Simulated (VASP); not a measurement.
# B2Ru (Pmmn) in VASP: a series of runs

The runs below take B2Ru through single point, relaxation of cell and atoms, with PBEsol+D3(BJ), PBEsol, BLYP+D3(BJ).

Everything below comes from runs of VASP 6.6.1. Logs are shortened: lines on timing, memory, paths and dates and some standing lists are left out, and cuts for length are marked.

## Step 1: The cell of the first run

The structure is orthorhombic, space group Pmmn (No. 59). Conventional cell: a = 2.819 Å, b = 4.607 Å, c = 4.006 Å, α = 90.00°, β = 90.00°, γ = 90.00°. B (site symmetry m) has 3 B at 1.80 to 1.86 Å and 4 Ru at 2.15 to 2.24 Å within 2.4 Å. Within 3.0 Å of Ru (site symmetry mm2) lie 8 B at 2.15 to 2.24 Å and 6 Ru at 2.82 to 2.96 Å.

## Step 2: Single point, PBEsol+D3(BJ)

Input file INCAR:

```
SYSTEM = B2Ru
PREC     = Accurate       ! precision mode
ENCUT    = 520            ! plane-wave cutoff, eV
EDIFF    = 1E-7           ! SCF threshold, eV
ISMEAR   = 1              ! smearing method
SIGMA    = 0.15           ! smearing width, eV
LREAL    = .FALSE.        ! projectors in reciprocal space
LASPH    = .TRUE.         ! aspherical terms in the spheres
NELM     = 80             ! most SCF steps
ALGO     = Normal         ! electronic algorithm
ISIF     = 2              ! what is computed and relaxed
LWAVE    = .FALSE.        ! write WAVECAR
LCHARG   = .FALSE.        ! write CHGCAR
GGA      = PS             ! functional
IVDW     = 12             ! dispersion correction
NBANDS   = 29             ! bands
```

Input file KPOINTS:

```
regular mesh
0
G
  7 5 5
  0 0 0
```

Input file POSCAR:

```
B2Ru
1.0
    2.8194259313      0.0000000000      0.0000000000
    0.0000000000      4.6070680626      0.0000000000
    0.0000000000      0.0000000000      4.0059387273
B Ru
4 2
Direct
    0.0000000000      0.8049275251      0.3624335981
    0.0000000000      0.1950724749      0.3624335981
    0.5000000000      0.3049275251      0.6375664019
    0.5000000000      0.6950724749      0.6375664019
    0.0000000000      0.0000000000      0.8493645771
    0.5000000000      0.5000000000      0.1506354229
```

Potentials or basis: VASP PAW PBE potentials, release 64 (B, Ru_pv).

Started as:

```
$ cat potpaw_PBE.64/B/POTCAR potpaw_PBE.64/Ru_pv/POTCAR > POTCAR
$ mpirun -np 1 vasp_std > vasp.out
```

OUTCAR:

```text
SYSTEM = B2Ru
   PREC = Accurate
   ENCUT = 520
   EDIFF = 1E-7
   ISMEAR = 1
   LREAL = .FALSE.
   LASPH = .TRUE.
   NELM = 80
   ISIF = 2
   GGA = PS
   IVDW = 12
 IVDW          = 12

 ion  position               nearest neighbor table
   1  0.000  0.805  0.362-   2 1.80   4 1.86   4 1.86   5 2.15   6 2.16   6 2.16   5 2.24
   2  0.000  0.195  0.362-   1 1.80   3 1.86   3 1.86   5 2.15   6 2.16   6 2.16   5 2.24
   3  0.500  0.305  0.638-   4 1.80   2 1.86   2 1.86   6 2.15   5 2.16   5 2.16   6 2.24
   4  0.500  0.695  0.638-   3 1.80   1 1.86   1 1.86   6 2.15   5 2.16   5 2.16   6 2.24
   5  0.000  0.000  0.849-   1 2.15   2 2.15   3 2.16   4 2.16   3 2.16   4 2.16   1 2.24   2 2.24
                             6 2.96   6 2.96   6 2.96   6 2.96
   6  0.500  0.500  0.151-   3 2.15   4 2.15   1 2.16   2 2.16   1 2.16   2 2.16   3 2.24   4 2.24
                             5 2.96   5 2.96   5 2.96   5 2.96

  LATTYP: Found a simple orthorhombic cell.
 ALAT       =     2.8194259313
 B/A-ratio  =     1.4208348880
 C/A-ratio  =     1.6340447222

  Lattice vectors:

 A1 = (  -2.8194259313,   0.0000000000,   0.0000000000)
 A2 = (   0.0000000000,   0.0000000000,   4.0059387273)
 A3 = (   0.0000000000,   4.6070680626,   0.0000000000)

Analysis of symmetry for initial positions (statically):
=====================================================================
 Subroutine PRICEL returns:
 Original cell was already a primitive cell.

 Routine SETGRP: Setting up the symmetry group for a
 simple orthorhombic supercell.

 Subroutine GETGRP returns: Found  8 space group operations
 (whereof  4 operations were pure point group operations)
 out of a pool of  8 trial point group operations.

The static configuration has the point symmetry C_2v.
 The point group associated with its full space group is D_2h.

Analysis of symmetry for dynamics (positions and initial velocities):
=====================================================================
 Subroutine PRICEL returns:
 Original cell was already a primitive cell.

 Routine SETGRP: Setting up the symmetry group for a
 simple orthorhombic supercell.

 Subroutine GETGRP returns: Found  8 space group operations
 (whereof  4 operations were pure point group operations)
 out of a pool of  8 trial point group operations.

The dynamic configuration has the point symmetry C_2v.
 The point group associated with its full space group is D_2h.

 Subroutine INISYM returns: Found  8 space group operations
 (whereof  4 operations are pure point group operations),
 and found     1 'primitive' translations

----------------------------------------------------------------------------------------

                                     Primitive cell

  volume of cell :      52.0343

  direct lattice vectors                    reciprocal lattice vectors
     2.819425931  0.000000000  0.000000000     0.354682132  0.000000000  0.000000000
     0.000000000  4.607068063  0.000000000     0.000000000  0.217057787  0.000000000
     0.000000000  0.000000000  4.005938727     0.000000000  0.000000000  0.249629380

  length of vectors
     2.819425931  4.607068063  4.005938727     0.354682132  0.217057787  0.249629380

  position of ions in fractional coordinates (direct lattice)
     0.000000000  0.804927525  0.362433598
     0.000000000  0.195072475  0.362433598
     0.500000000  0.304927525  0.637566402
     0.500000000  0.695072475  0.637566402
     0.000000000  0.000000000  0.849364577
     0.500000000  0.500000000  0.150635423

  ion indices of the primitive-cell ions
   primitive index   ion index
                 1           1
                 2           2
                 3           3
                 4           4
                 5           5
                 6           6

----------------------------------------------------------------------------------------

 KPOINTS: regular mesh

Automatic generation of k-mesh.
 Grid dimensions read from file:
 generate k-points for:    7    5    5

 Generating k-lattice:

  Cartesian coordinates                     Fractional coordinates (reciprocal lattice)
     0.050668876  0.000000000  0.000000000     0.142857143  0.000000000  0.000000000
     0.000000000  0.043411557  0.000000000     0.000000000  0.200000000  0.000000000
     0.000000000  0.000000000  0.049925876     0.000000000  0.000000000  0.200000000

  Length of vectors
     0.050668876  0.043411557  0.049925876

  Shift w.r.t. Gamma in fractional coordinates (k-lattice)
     0.000000000  0.000000000  0.000000000

 Subroutine IBZKPT returns following result:
 ===========================================

 Found     36 irreducible k-points:

 Following reciprocal coordinates:
            Coordinates               Weight
  0.000000  0.000000  0.000000      1.000000
  0.142857  0.000000  0.000000      2.000000
  0.285714  0.000000  0.000000      2.000000
  0.428571  0.000000  0.000000      2.000000
  0.000000  0.200000  0.000000      2.000000
  0.142857  0.200000  0.000000      4.000000
[... 16 lines left out ...]
  0.285714  0.400000  0.200000      8.000000
  0.428571  0.400000  0.200000      8.000000
 [... further k-points ...]
   k-points           NKPTS =     36   k-points in BZ     NKDIM =     36   number of bands    NBANDS=     29
   number of dos      NEDOS =    301   number of ions     NIONS =      6
   total plane-waves  NPLWV =  25920
   dimension x,y,z NGX =    24 NGY =   36 NGZ =   30
   dimension x,y,z NGXF=    48 NGYF=   72 NGZF=   60
   ions per type =               4   2
   NGX,Y,Z   is equivalent  to a cutoff of  14.15, 12.99, 12.45 a.u.
   NGXF,Y,Z  is equivalent  to a cutoff of  28.30, 25.98, 24.90 a.u.
 SYSTEM =  B2Ru
   PREC   = accura    normal or accurate (medium, high low for compatibility)
   ISTART =      0    job   : 0-new  1-cont  2-samecut
   ICHARG =      2    charge: 1-file 2-atom 10-const
   ISPIN  =      1    spin polarized calculation?
   LNONCOLLINEAR =      F non collinear calculations
   LSORBIT =      F    spin-orbit coupling
   LASPH  =      T    aspherical Exc in radial PAW
   ENCUT  =  520.0 eV  38.22 Ry    6.18 a.u.   5.24  8.57  7.45*2*pi/ulx,y,z
   NELM   =     80;   NELMIN=  2; NELMDL= -5     # of ELM steps
   EDIFF  = 0.1E-06   stopping-criterion for ELM
   LREAL  =      F    real-space projection
   EDIFFG = 0.1E-05   stopping-criterion for IOM
   NSW    =      0    number of steps for IOM
   IBRION =     -1    ionic relax: 0-MD 1-quasi-New 2-CG
   NFREE  =      0    steps in history (QN), initial steepest desc. (CG)
   ISIF   =      2    stress and relaxation
   ISYM   =      2    0-nonsym 1-usesym 2-fastsym
   POTIM  = 0.5000    time-step for ionic-motion
   TEBEG  =    0.0;   TEEND  =   0.0 temperature during run
   PSTRESS=    0.0 pullay stress
   NELECT =      40.0000    total number of electrons
   NUPDOWN=      -1.0000    fix difference up-down
   EMIN   =  10.00;   EMAX   =-10.00  energy-range for DOS
   EFERMI =   0.00;   METHOD = LEGACY
   ISMEAR =     1;   SIGMA  =   0.15  broadening in eV -4-tet -1-fermi 0-gaus
   EFERMI_NEDOS =   21; number of points for ismear=-14 and -15
   IALGO  =     38    algorithm
   IMIX   =      4    mixing-type and parameters
     AMIX     =   0.40;   BMIX     =  1.00
     AMIX_MAG =   1.60;   BMIX_MAG =  1.00
  volume/ion in A,a.u.               =       8.67        58.52
  Fermi-wavevector in a.u.,A,eV,Ry     =   1.499679  2.833982 30.600004  2.249037
  Thomas-Fermi vector in A             =   2.611278
   LORBIT       =      0    0 simple, 1 ext, 2 COOP (PROOUT), +10 PAW based schemes
   GGA     = PS    functional components
   LHFCALC =     F    Hartree Fock is set to
   AEXX    =    0.0000 exact exchange contribution
   IVDW    =    12    specifies the selected vdW correction
   LEPSILON=     F    determine dielectric tensor
   LRPA    =     F    only Hartree local field effects (RPA)
 non-spin polarized calculation
 Methfessel and Paxton  Order N= 1 SIGMA  =   0.15
  energy-cutoff  :      520.00
  volume of cell :       52.03
 maximum number of plane-waves:      1429
 NGX is ok and might be reduce to    24
   NGX = 11   NGY = 17   NGZ = 15

 number of electron      40.0000004 magnetization

 Free energy of the ion-electron system (eV)
  ---------------------------------------------------
  ext. energy  EPLUGINS =         0.00000000
  ---------------------------------------------------
  free energy    TOTEN  =       -50.38668790 eV

  energy without entropy =      -50.39034284  energy(sigma->0) =      -50.38790621

 E-fermi :  10.9740     XC(G=0): -13.4268

 val. band max:       10.9163327651   @ k =   0.0000   0.2000   0.4000
 cond. band min:      11.0434341532   @ k =   0.4286   0.2000   0.0000
 fundamental gap:      0.1271013881
 Fermi energy:        10.9739829879

 k-point     1 :       0.0000    0.0000    0.0000
  band No.  band energies     occupation
      1     -32.9058      2.00000
      2     -32.8623      2.00000
      3     -32.6923      2.00000
      4     -32.4261      2.00000
      5     -32.3689      2.00000
      6     -32.2969      2.00000
[... 21 lines left out ...]
     28      18.1797      0.00000
     29      18.8982      0.00000

 k-point     2 :       0.1429    0.0000    0.0000
  band No.  band energies     occupation
      1     -32.8970      2.00000
      2     -32.8586      2.00000
      3     -32.6712      2.00000
      4     -32.4344      2.00000
      5     -32.4312      2.00000
      6     -32.3710      2.00000
[... 21 lines left out ...]
     28      18.9468      0.00000
     29      19.1108      0.00000

 k-point     3 :       0.2857    0.0000    0.0000
  band No.  band energies     occupation
      1     -32.8771      2.00000
      2     -32.8534      2.00000
      3     -32.6165      2.00000
      4     -32.5759      2.00000
      5     -32.5356      2.00000
      6     -32.4500      2.00000
[... 638 lines left out ...]
      5     -32.4880      2.00000
      6     -32.4554      2.00000
[... 21 lines left out ...]
     28      18.2286      0.00000
     29      19.8557      0.00000

 k-point    24 :       0.4286    0.4000    0.2000
  band No.  band energies     occupation
      1     -32.8539      2.00000
      2     -32.8509      2.00000
      3     -32.7227      2.00000
      4     -32.7144      2.00000
      5     -32.4891      2.00000
      6     -32.4741      2.00000
[... 21 lines left out ...]
     28      18.1058      0.00000
     29      19.5788      0.00000

 [... further k-points ...]

------------------------ aborting loop because EDIFF is reached ----------------------------------------

 Edisp (eV)   -1.88590

 E8    (eV) :    -1.1754

  FORCE on cell =-STRESS in cart. coord.  units (eV):
  Direction    XX          YY          ZZ          XY          YZ          ZX
  --------------------------------------------------------------------------------------
  -------------------------------------------------------------------------------------
  Total       0.07830     0.08859     0.07050     0.00000     0.00000     0.00000
  in kB       2.41094     2.72771     2.17084     0.00000     0.00000     0.00000
  external pressure =        2.44 kB  Pullay stress =        0.00 kB

 VOLUME and BASIS-vectors are now :
 -----------------------------------------------------------------------------
  energy-cutoff  :      520.00
  volume of cell :       52.03
      direct lattice vectors                 reciprocal lattice vectors
     2.819425931  0.000000000  0.000000000     0.354682132  0.000000000  0.000000000
     0.000000000  4.607068063  0.000000000     0.000000000  0.217057787  0.000000000
     0.000000000  0.000000000  4.005938727     0.000000000  0.000000000  0.249629380

 POSITION                                       TOTAL-FORCE (eV/Angst)
 -----------------------------------------------------------------------------------
      0.00000      3.70836      1.45189        -0.000000      0.002749     -0.009357
      0.00000      0.89871      1.45189        -0.000000     -0.002749     -0.009357
      1.40971      1.40482      2.55405         0.000000      0.002749      0.009357
      1.40971      3.20225      2.55405         0.000000     -0.002749      0.009357
      0.00000      0.00000      3.40250        -0.000000      0.000000      0.025640
      1.40971      2.30353      0.60344        -0.000000      0.000000     -0.025640
 -----------------------------------------------------------------------------------
    total drift:                                0.000000      0.000000      0.000000

  FREE ENERGIE OF THE ION-ELECTRON SYSTEM (eV)
  ---------------------------------------------------
  free  energy   TOTEN  =       -52.2725907057 eV

  energy  without entropy=      -52.2762456489  energy(sigma->0) =      -52.27380902
```

It took 60 s on 1 thread of AMD EPYC 7R13, shared host; peak memory 0.18 GiB.

What came out:

* Free energy: -52.2726 eV
* Pressure: 0.2 GPa
* Largest force: 0.026 eV/Å
* Band gap on the k mesh: zero (bands 20 and 21 overlap by 1.30 eV)
* Dispersion energy per atom: -0.314 eV

Forces in eV/Å, atoms in the order of the input:
```
B    0.000  0.003 -0.009
B    0.000 -0.003 -0.009
B    0.000  0.003  0.009
B    0.000 -0.003  0.009
Ru   0.000  0.000  0.026
Ru   0.000  0.000 -0.026
```

Caveat: the PAW data sets were made with another functional, which shifts forces and pressure a little.

## Step 3: Single point, PBEsol

This run uses another cell than the first one, of 8.84 Å³/atom.

Changes to INCAR since step 2:

```diff
@@ -3,3 +3,3 @@
 ENCUT    = 520            ! plane-wave cutoff, eV
-EDIFF    = 1E-7           ! SCF threshold, eV
+EDIFF    = 1E-6           ! SCF threshold, eV
 ISMEAR   = 1              ! smearing method
@@ -14,3 +14,2 @@
 GGA      = PS             ! functional
-IVDW     = 12             ! dispersion correction
 NBANDS   = 29             ! bands
```

KPOINTS is that of step 2.

Input file POSCAR:

```
B2Ru
1.0
    2.8430169014      0.0000000000      0.0000000000
    0.0000000000      4.6337967441      0.0000000000
    0.0000000000      0.0000000000      4.0252247109
B Ru
4 2
Direct
    0.0000000000      0.8045645365      0.3622959894
    0.0000000000      0.1954354635      0.3622959894
    0.5000000000      0.3045645365      0.6377040106
    0.5000000000      0.6954354635      0.6377040106
    0.0000000000      0.0000000000      0.8482845035
    0.5000000000      0.5000000000      0.1517154965
```

Potentials or basis: VASP PAW PBE potentials, release 64 (B, Ru_pv).

Started as:

```
$ cat potpaw_PBE.64/B/POTCAR potpaw_PBE.64/Ru_pv/POTCAR > POTCAR
$ mpirun -np 1 vasp_std > vasp.out
```

Wall time 62 s (1 thread of AMD EPYC 7R13, shared host); peak memory 0.16 GiB.

The run converged. Its results:

```yaml
Free_energy: -50.4066 eV
Pressure: 0.2 GPa
Largest_force: 0.023 eV/Å
Band_gap_on_the_k_mesh: zero (bands 20 and 21 overlap by 1.25 eV)
```

Forces on the atoms (eV/Å):
```
B    0.000  0.003 -0.009
B    0.000 -0.003 -0.009
B    0.000  0.003  0.009
B    0.000 -0.003  0.009
Ru   0.000  0.000  0.023
Ru   0.000  0.000 -0.023
```

Levels at points of the mesh, in eV from the Fermi level:
```
           k point  band 17  band 18  band 19  band 20  band 21  band 22  band 23  band 24
(0.00, 0.00, 0.00)    -3.06    -2.18    -1.76    -1.15     0.09     1.88     4.10     4.31
```

Caveat: the PAW data sets were made with another functional, which shifts forces and pressure a little.

## Step 4: Single point, BLYP+D3(BJ)

This run uses another cell than the first one, of 8.89 Å³/atom.

Input file INCAR:

```
PREC = Accurate ; ENCUT = 520
EDIFF = 1E-6 ; ISMEAR = 1
SIGMA = 0.15 ; LREAL = False
LASPH = True ; NELM = 100
ALGO = Normal ; ISIF = 2
LWAVE = False ; LCHARG = False
GGA = B5 ; ALDAX = 1.0
AGGAX = 1.0 ; AGGAC = 1.0
ALDAC = 0.0 ; IVDW = 12
VDW_S6 = 1.0 ; VDW_S8 = 2.6996
VDW_A1 = 0.4298 ; VDW_A2 = 4.2359
NBANDS = 29
```

Input file KPOINTS:

```
Automatic mesh
0
Gamma
  7 5 5
```

Input file POSCAR:

```
B2Ru
1.0
    2.8500980509      0.0000000000      0.0000000000
    0.0000000000      4.6357556998      0.0000000000
    0.0000000000      0.0000000000      4.0389228624
B Ru
4 2
Direct
    0.0000000000      0.8068683027      0.3642600788
    0.0000000000      0.1931316973      0.3642600788
    0.5000000000      0.3068683027      0.6357399212
    0.5000000000      0.6931316973      0.6357399212
    0.0000000000      0.0000000000      0.8484722528
    0.5000000000      0.5000000000      0.1515277472
```

Started as:

```
$ cat potpaw_PBE.64/B/POTCAR potpaw_PBE.64/Ru_pv/POTCAR > POTCAR
$ mpirun -np 1 vasp_std > vasp.out
```

Run time: 75 s. Hardware: 1 thread of AMD EPYC 7R13, shared host; peak memory 0.18 GiB.

The run converged. Its results:

- Free energy: -45.9314 eV
- Pressure: 0.6 GPa
- Largest force: 0.036 eV/Å
- Band gap on the k mesh: zero (bands 20 and 21 overlap by 1.25 eV)
- Dispersion energy per atom: -0.798 eV

Forces on the atoms (eV/Å):
```
B    0.000  0.018  0.007
B    0.000 -0.018  0.007
B    0.000  0.018 -0.007
B    0.000 -0.018 -0.007
Ru   0.000  0.000  0.036
Ru   0.000  0.000 -0.036
```

Stress tensor (GPa, compression positive):
```
0.54 0.00 0.00
0.00 0.48 0.00
0.00 0.00 0.80
```

Levels at points of the mesh, in eV from the Fermi level:
```csv
k point,band 17,band 18,band 19,band 20,band 21,band 22,band 23,band 24
"(0.00, 0.00, 0.00)",-2.99,-2.19,-1.73,-1.09,0.08,1.80,3.95,4.16
```

Caveat: the PAW data sets were made with another functional, which shifts forces and pressure a little.

(Part 1 of 2 ends here.)

The gap in the log of VASP goes by the Fermi energy; the results here count the filled bands.